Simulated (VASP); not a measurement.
# BeNi (Pm-3m) in VASP: a series of runs

Runs on BeNi. Level: PBEsol. Tasks: single point, relaxation of cell and atoms.

Everything below comes from runs of VASP 6.6.1. Logs are shortened: lines on timing, memory, paths and dates and some standing lists are left out, and cuts for length are marked.

### 1 The cell of the first run

The structure is cubic, space group Pm-3m (No. 221). The conventional cell has a = 2.584 Å, b = 2.584 Å, c = 2.584 Å, α = 90.00°, β = 90.00°, γ = 90.00°. Within 3.0 Å of Be (site symmetry m-3m) lie 8 Ni at 2.24 Å and 6 Be at 2.58 Å. Within 3.0 Å of Ni (site symmetry m-3m) lie 8 Be at 2.24 Å and 6 Ni at 2.58 Å.

### 2 Single point, PBEsol

INCAR reads:

```
PREC = Accurate
ENCUT = 520
EDIFF = 1E-7
ISMEAR = -1
SIGMA = 0.1
LREAL = False
LASPH = True
NELM = 100
ALGO = Normal
ISIF = 2
LWAVE = False
LCHARG = False
GGA = PS
NBANDS = 13
```

KPOINTS reads:

```
regular mesh
0
Gamma
  18 18 18
```

POSCAR reads:

```
BeNi
1.0
    2.5837541396      0.0000000000      0.0000000000
    0.0000000000      2.5837541396      0.0000000000
    0.0000000000      0.0000000000      2.5837541396
Be Ni
1 1
Direct
    0.0000000000      0.0000000000      0.0000000000
    0.5000000000      0.5000000000      0.5000000000
```

Potentials or basis: VASP PAW PBE potentials, release 64 (Be, Ni).

The run is started by

```console
$ cat potpaw_PBE.64/Be/POTCAR potpaw_PBE.64/Ni/POTCAR > POTCAR
$ mpirun -np 1 vasp_std > vasp.out
```

OUTCAR:

```text
PREC = Accurate
   ENCUT = 520
   EDIFF = 1E-7
   ISMEAR = -1
   LREAL = False
   LASPH = True
   NELM = 100
   ISIF = 2
   GGA = PS

 ion  position               nearest neighbor table
   1  0.000  0.000  0.000-   2 2.24   2 2.24   2 2.24   2 2.24   2 2.24   2 2.24   2 2.24   2 2.24

   2  0.500  0.500  0.500-   1 2.24   1 2.24   1 2.24   1 2.24   1 2.24   1 2.24   1 2.24   1 2.24

  LATTYP: Found a simple cubic cell.
 ALAT       =     2.5837541396

  Lattice vectors:

 A1 = (   2.5837541396,   0.0000000000,   0.0000000000)
 A2 = (   0.0000000000,   2.5837541396,   0.0000000000)
 A3 = (   0.0000000000,   0.0000000000,   2.5837541396)

Analysis of symmetry for initial positions (statically):
=====================================================================
 Subroutine PRICEL returns:
 Original cell was already a primitive cell.

 Routine SETGRP: Setting up the symmetry group for a
 simple cubic supercell.

 Subroutine GETGRP returns: Found 48 space group operations
 (whereof 48 operations were pure point group operations)
 out of a pool of 48 trial point group operations.

The static configuration has the point symmetry O_h .

Analysis of symmetry for dynamics (positions and initial velocities):
=====================================================================
 Subroutine PRICEL returns:
 Original cell was already a primitive cell.

 Routine SETGRP: Setting up the symmetry group for a
 simple cubic supercell.

 Subroutine GETGRP returns: Found 48 space group operations
 (whereof 48 operations were pure point group operations)
 out of a pool of 48 trial point group operations.

The dynamic configuration has the point symmetry O_h .

 Subroutine INISYM returns: Found 48 space group operations
 (whereof 48 operations are pure point group operations),
 and found     1 'primitive' translations

----------------------------------------------------------------------------------------

                                     Primitive cell

  volume of cell :      17.2486

  direct lattice vectors                    reciprocal lattice vectors
     2.583754140  0.000000000  0.000000000     0.387033729  0.000000000  0.000000000
     0.000000000  2.583754140  0.000000000     0.000000000  0.387033729  0.000000000
     0.000000000  0.000000000  2.583754140     0.000000000  0.000000000  0.387033729

  length of vectors
     2.583754140  2.583754140  2.583754140     0.387033729  0.387033729  0.387033729

  position of ions in fractional coordinates (direct lattice)
     0.000000000  0.000000000  0.000000000
     0.500000000  0.500000000  0.500000000

  ion indices of the primitive-cell ions
   primitive index   ion index
                 1           1
                 2           2

----------------------------------------------------------------------------------------

 KPOINTS: regular mesh

Automatic generation of k-mesh.
 Grid dimensions read from file:
 generate k-points for:   18   18   18

 Generating k-lattice:

  Cartesian coordinates                     Fractional coordinates (reciprocal lattice)
     0.021501874  0.000000000  0.000000000     0.055555556  0.000000000  0.000000000
     0.000000000  0.021501874  0.000000000     0.000000000  0.055555556  0.000000000
     0.000000000  0.000000000  0.021501874     0.000000000  0.000000000  0.055555556

  Length of vectors
     0.021501874  0.021501874  0.021501874

  Shift w.r.t. Gamma in fractional coordinates (k-lattice)
     0.000000000  0.000000000  0.000000000

 Subroutine IBZKPT returns following result:
 ===========================================

 Found    220 irreducible k-points:

 Following reciprocal coordinates:
            Coordinates               Weight
  0.000000  0.000000  0.000000      1.000000
  0.055556  0.000000  0.000000      6.000000
  0.111111  0.000000  0.000000      6.000000
  0.166667  0.000000  0.000000      6.000000
  0.222222  0.000000  0.000000      6.000000
  0.277778  0.000000  0.000000      6.000000
[... 16 lines left out ...]
  0.277778  0.111111  0.000000     24.000000
  0.333333  0.111111  0.000000     24.000000
 [... further k-points ...]
   k-points           NKPTS =    220   k-points in BZ     NKDIM =    220   number of bands    NBANDS=     13
   number of dos      NEDOS =    301   number of ions     NIONS =      2
   total plane-waves  NPLWV =   8000
   dimension x,y,z NGX =    20 NGY =   20 NGZ =   20
   dimension x,y,z NGXF=    40 NGYF=   40 NGZF=   40
   ions per type =               1   1
   NGX,Y,Z   is equivalent  to a cutoff of  12.87, 12.87, 12.87 a.u.
   NGXF,Y,Z  is equivalent  to a cutoff of  25.74, 25.74, 25.74 a.u.
 SYSTEM =  unknown system
   PREC   = accura    normal or accurate (medium, high low for compatibility)
   ISTART =      0    job   : 0-new  1-cont  2-samecut
   ICHARG =      2    charge: 1-file 2-atom 10-const
   ISPIN  =      1    spin polarized calculation?
   LNONCOLLINEAR =      F non collinear calculations
   LSORBIT =      F    spin-orbit coupling
   LASPH  =      T    aspherical Exc in radial PAW
   ENCUT  =  520.0 eV  38.22 Ry    6.18 a.u.   4.80  4.80  4.80*2*pi/ulx,y,z
   NELM   =    100;   NELMIN=  2; NELMDL= -5     # of ELM steps
   EDIFF  = 0.1E-06   stopping-criterion for ELM
   LREAL  =      F    real-space projection
   EDIFFG = 0.1E-05   stopping-criterion for IOM
   NSW    =      0    number of steps for IOM
   IBRION =     -1    ionic relax: 0-MD 1-quasi-New 2-CG
   NFREE  =      0    steps in history (QN), initial steepest desc. (CG)
   ISIF   =      2    stress and relaxation
   ISYM   =      2    0-nonsym 1-usesym 2-fastsym
   POTIM  = 0.5000    time-step for ionic-motion
   TEBEG  =    0.0;   TEEND  =   0.0 temperature during run
   PSTRESS=    0.0 pullay stress
   NELECT =      12.0000    total number of electrons
   NUPDOWN=      -1.0000    fix difference up-down
   EMIN   =  10.00;   EMAX   =-10.00  energy-range for DOS
   EFERMI =   0.00;   METHOD = LEGACY
   ISMEAR =    -1;   SIGMA  =   0.10  broadening in eV -4-tet -1-fermi 0-gaus
   EFERMI_NEDOS =   21; number of points for ismear=-14 and -15
   IALGO  =     38    algorithm
   IMIX   =      4    mixing-type and parameters
     AMIX     =   0.40;   BMIX     =  1.00
     AMIX_MAG =   1.60;   BMIX_MAG =  1.00
  volume/ion in A,a.u.               =       8.62        58.20
  Fermi-wavevector in a.u.,A,eV,Ry     =   1.450610  2.741256 28.630331  2.104270
  Thomas-Fermi vector in A             =   2.568202
   LORBIT       =      0    0 simple, 1 ext, 2 COOP (PROOUT), +10 PAW based schemes
   GGA     = PS    functional components
   LHFCALC =     F    Hartree Fock is set to
   AEXX    =    0.0000 exact exchange contribution
   IVDW    =     0    specifies the selected vdW correction
   LEPSILON=     F    determine dielectric tensor
   LRPA    =     F    only Hartree local field effects (RPA)
 non-spin polarized calculation
  energy-cutoff  :      520.00
  volume of cell :       17.25
 maximum number of plane-waves:       480
 NGX is ok and might be reduce to    20
   NGX =  9   NGY =  9   NGZ =  9

 number of electron      12.0000018 magnetization

 Free energy of the ion-electron system (eV)
  ---------------------------------------------------
  ext. energy  EPLUGINS =         0.00000000
  ---------------------------------------------------
  free energy    TOTEN  =       -11.13125547 eV

  energy without entropy =      -11.10305705  energy(sigma->0) =      -11.11715626

 E-fermi :   9.1956     XC(G=0): -12.6542

 val. band max:        9.1904354965   @ k =   0.5000   0.1667   0.0556
 cond. band min:       9.1970323361   @ k =   0.5000   0.2778   0.1111
 fundamental gap:      0.0065968396
 Fermi energy:         9.1955669953

 k-point     1 :       0.0000    0.0000    0.0000
  band No.  band energies     occupation
      1      -1.2867      2.00000
      2       5.5289      2.00000
      3       5.5289      2.00000
      4       7.8680      2.00000
      5       7.8680      2.00000
      6       7.8680      2.00000
      7      16.2227      0.00000
      8      16.2227      0.00000
      9      16.2227      0.00000
     10      23.5889      0.00000
     11      23.5889      0.00000
     12      30.1910      0.00000
     13      37.6837      0.00000

 k-point     2 :       0.0556    0.0000    0.0000
  band No.  band energies     occupation
      1      -1.2235      2.00000
      2       5.5361      2.00000
      3       5.5414      2.00000
      4       7.8298      2.00000
      5       7.8298      2.00000
      6       7.8706      2.00000
      7      15.8163      0.00000
      8      16.3236      0.00000
      9      16.3236      0.00000
     10      23.6032      0.00000
     11      24.0354      0.00000
     12      30.1964      0.00000
     13      37.0954      0.00000

 k-point     3 :       0.1111    0.0000    0.0000
  band No.  band energies     occupation
      1      -1.0354      2.00000
      2       5.5533      2.00000
      3       5.5777      2.00000
      4       7.7228      2.00000
      5       7.7228      2.00000
      6       7.8781      2.00000
      7      14.8322      0.00000
      8      16.6183      0.00000
      9      16.6183      0.00000
     10      23.6459      0.00000
     11      25.1075      0.00000
     12      30.2282      0.00000
     13      35.5970      0.00000

 k-point     4 :       0.1667    0.0000    0.0000
  band No.  band energies     occupation
      1      -0.7269      2.00000
      2       5.5661      2.00000
      3       5.6338      2.00000
      4       7.5668      2.00000
      5       7.5668      2.00000
      6       7.8896      2.00000
      7      13.6229      0.00000
      8      17.0863      0.00000
      9      17.0863      0.00000
     10      23.7166      0.00000
     11      26.3445      0.00000
     12      30.3277      0.00000
     13      33.8174      0.00000

 k-point     5 :       0.2222    0.0000    0.0000
  band No.  band energies     occupation
      1      -0.3061      2.00000
      2       5.5485      2.00000
      3       5.7035      2.00000
      4       7.3869      2.00000
      5       7.3869      2.00000
      6       7.9036      2.00000
      7      12.3992      0.00000
      8      17.6997      0.00000
      9      17.6997      0.00000
     10      23.8133      0.00000
     11      27.3630      0.00000
     12      30.5052      0.00000
     13      32.0394      0.00000
[... 257 lines left out ...]
 k-point    22 :       0.2222    0.1111    0.0000
  band No.  band energies     occupation
      1      -0.0574      2.00000
      2       5.6126      2.00000
      3       5.7440      2.00000
      4       7.2282      2.00000
      5       7.4025      2.00000
      6       7.7956      2.00000
      7      12.5434      0.00000
      8      16.4285      0.00000
      9      18.0050      0.00000
     10      24.9655      0.00000
     11      27.7675      0.00000
     12      28.7155      0.00000
     13      31.8690      0.00000

 k-point    23 :       0.2778    0.1111    0.0000
  band No.  band energies     occupation
      1       0.4616      2.00000
      2       5.5204      2.00000
      3       5.8280      2.00000
      4       7.0699      2.00000
      5       7.2338      2.00000
      6       7.8141      2.00000
      7      11.4280      0.00000
      8      17.0648      0.00000
      9      18.6861      0.00000
     10      25.1319      0.00000
     11      26.9171      0.00000
     12      29.0605      0.00000
     13      30.5230      0.00000

 k-point    24 :       0.3333    0.1111    0.0000
  band No.  band energies     occupation
      1       1.0601      2.00000
      2       5.2988      2.00000
      3       5.9111      2.00000
      4       6.9595      2.00000
      5       7.0824      2.00000
      6       7.8325      2.00000
      7      10.4783      0.00001
      8      17.7803      0.00000
      9      19.4301      0.00000
     10      25.0492      0.00000
     11      26.0195      0.00000
     12      29.0625      0.00000
     13      29.3528      0.00000

 [... further k-points ...]

------------------------ aborting loop because EDIFF is reached ----------------------------------------

  FORCE on cell =-STRESS in cart. coord.  units (eV):
  Direction    XX          YY          ZZ          XY          YZ          ZX
  --------------------------------------------------------------------------------------
  -------------------------------------------------------------------------------------
  Total        0.0293399      0.0293399      0.0293399      0.0000000     -0.0000000      0.0000000
  in kB        2.7253051      2.7253051      2.7253051      0.0000000     -0.0000000      0.0000000
  external PRESSURE =       2.7253051 kB  Pullay stress =       0.0000000 kB

 VOLUME and BASIS-vectors are now :
 -----------------------------------------------------------------------------
  energy-cutoff  :      520.00
  volume of cell :       17.25
      direct lattice vectors                 reciprocal lattice vectors
     2.583754140  0.000000000  0.000000000     0.387033729  0.000000000  0.000000000
     0.000000000  2.583754140  0.000000000     0.000000000  0.387033729  0.000000000
     0.000000000  0.000000000  2.583754140     0.000000000  0.000000000  0.387033729

 POSITION                                       TOTAL-FORCE (eV/Angst)
 -----------------------------------------------------------------------------------
      0.00000      0.00000      0.00000         0.000000      0.000000      0.000000
      1.29188      1.29188      1.29188         0.000000      0.000000      0.000000
 -----------------------------------------------------------------------------------
    total drift:                               -0.000000      0.000000     -0.000000

  FREE ENERGIE OF THE ION-ELECTRON SYSTEM (eV)
  ---------------------------------------------------
  free  energy   TOTEN  =       -11.1312554742 eV

  energy  without entropy=      -11.1030570462  energy(sigma->0) =      -11.11715626
```

Run time: 16 s. Hardware: 1 thread of Intel Xeon 6975P-C (Granite Rapids), shared host; peak memory 0.16 GiB.

Results:

```
Free energy            : -11.1313 eV
Pressure               : 0.3 GPa
Band gap on the k mesh : zero (bands 6 and 7 overlap by 6.48 eV)
```

Caveat: the PAW data sets were made with another functional, which shifts forces and pressure a little.

(Part 1 of 2 ends here.)
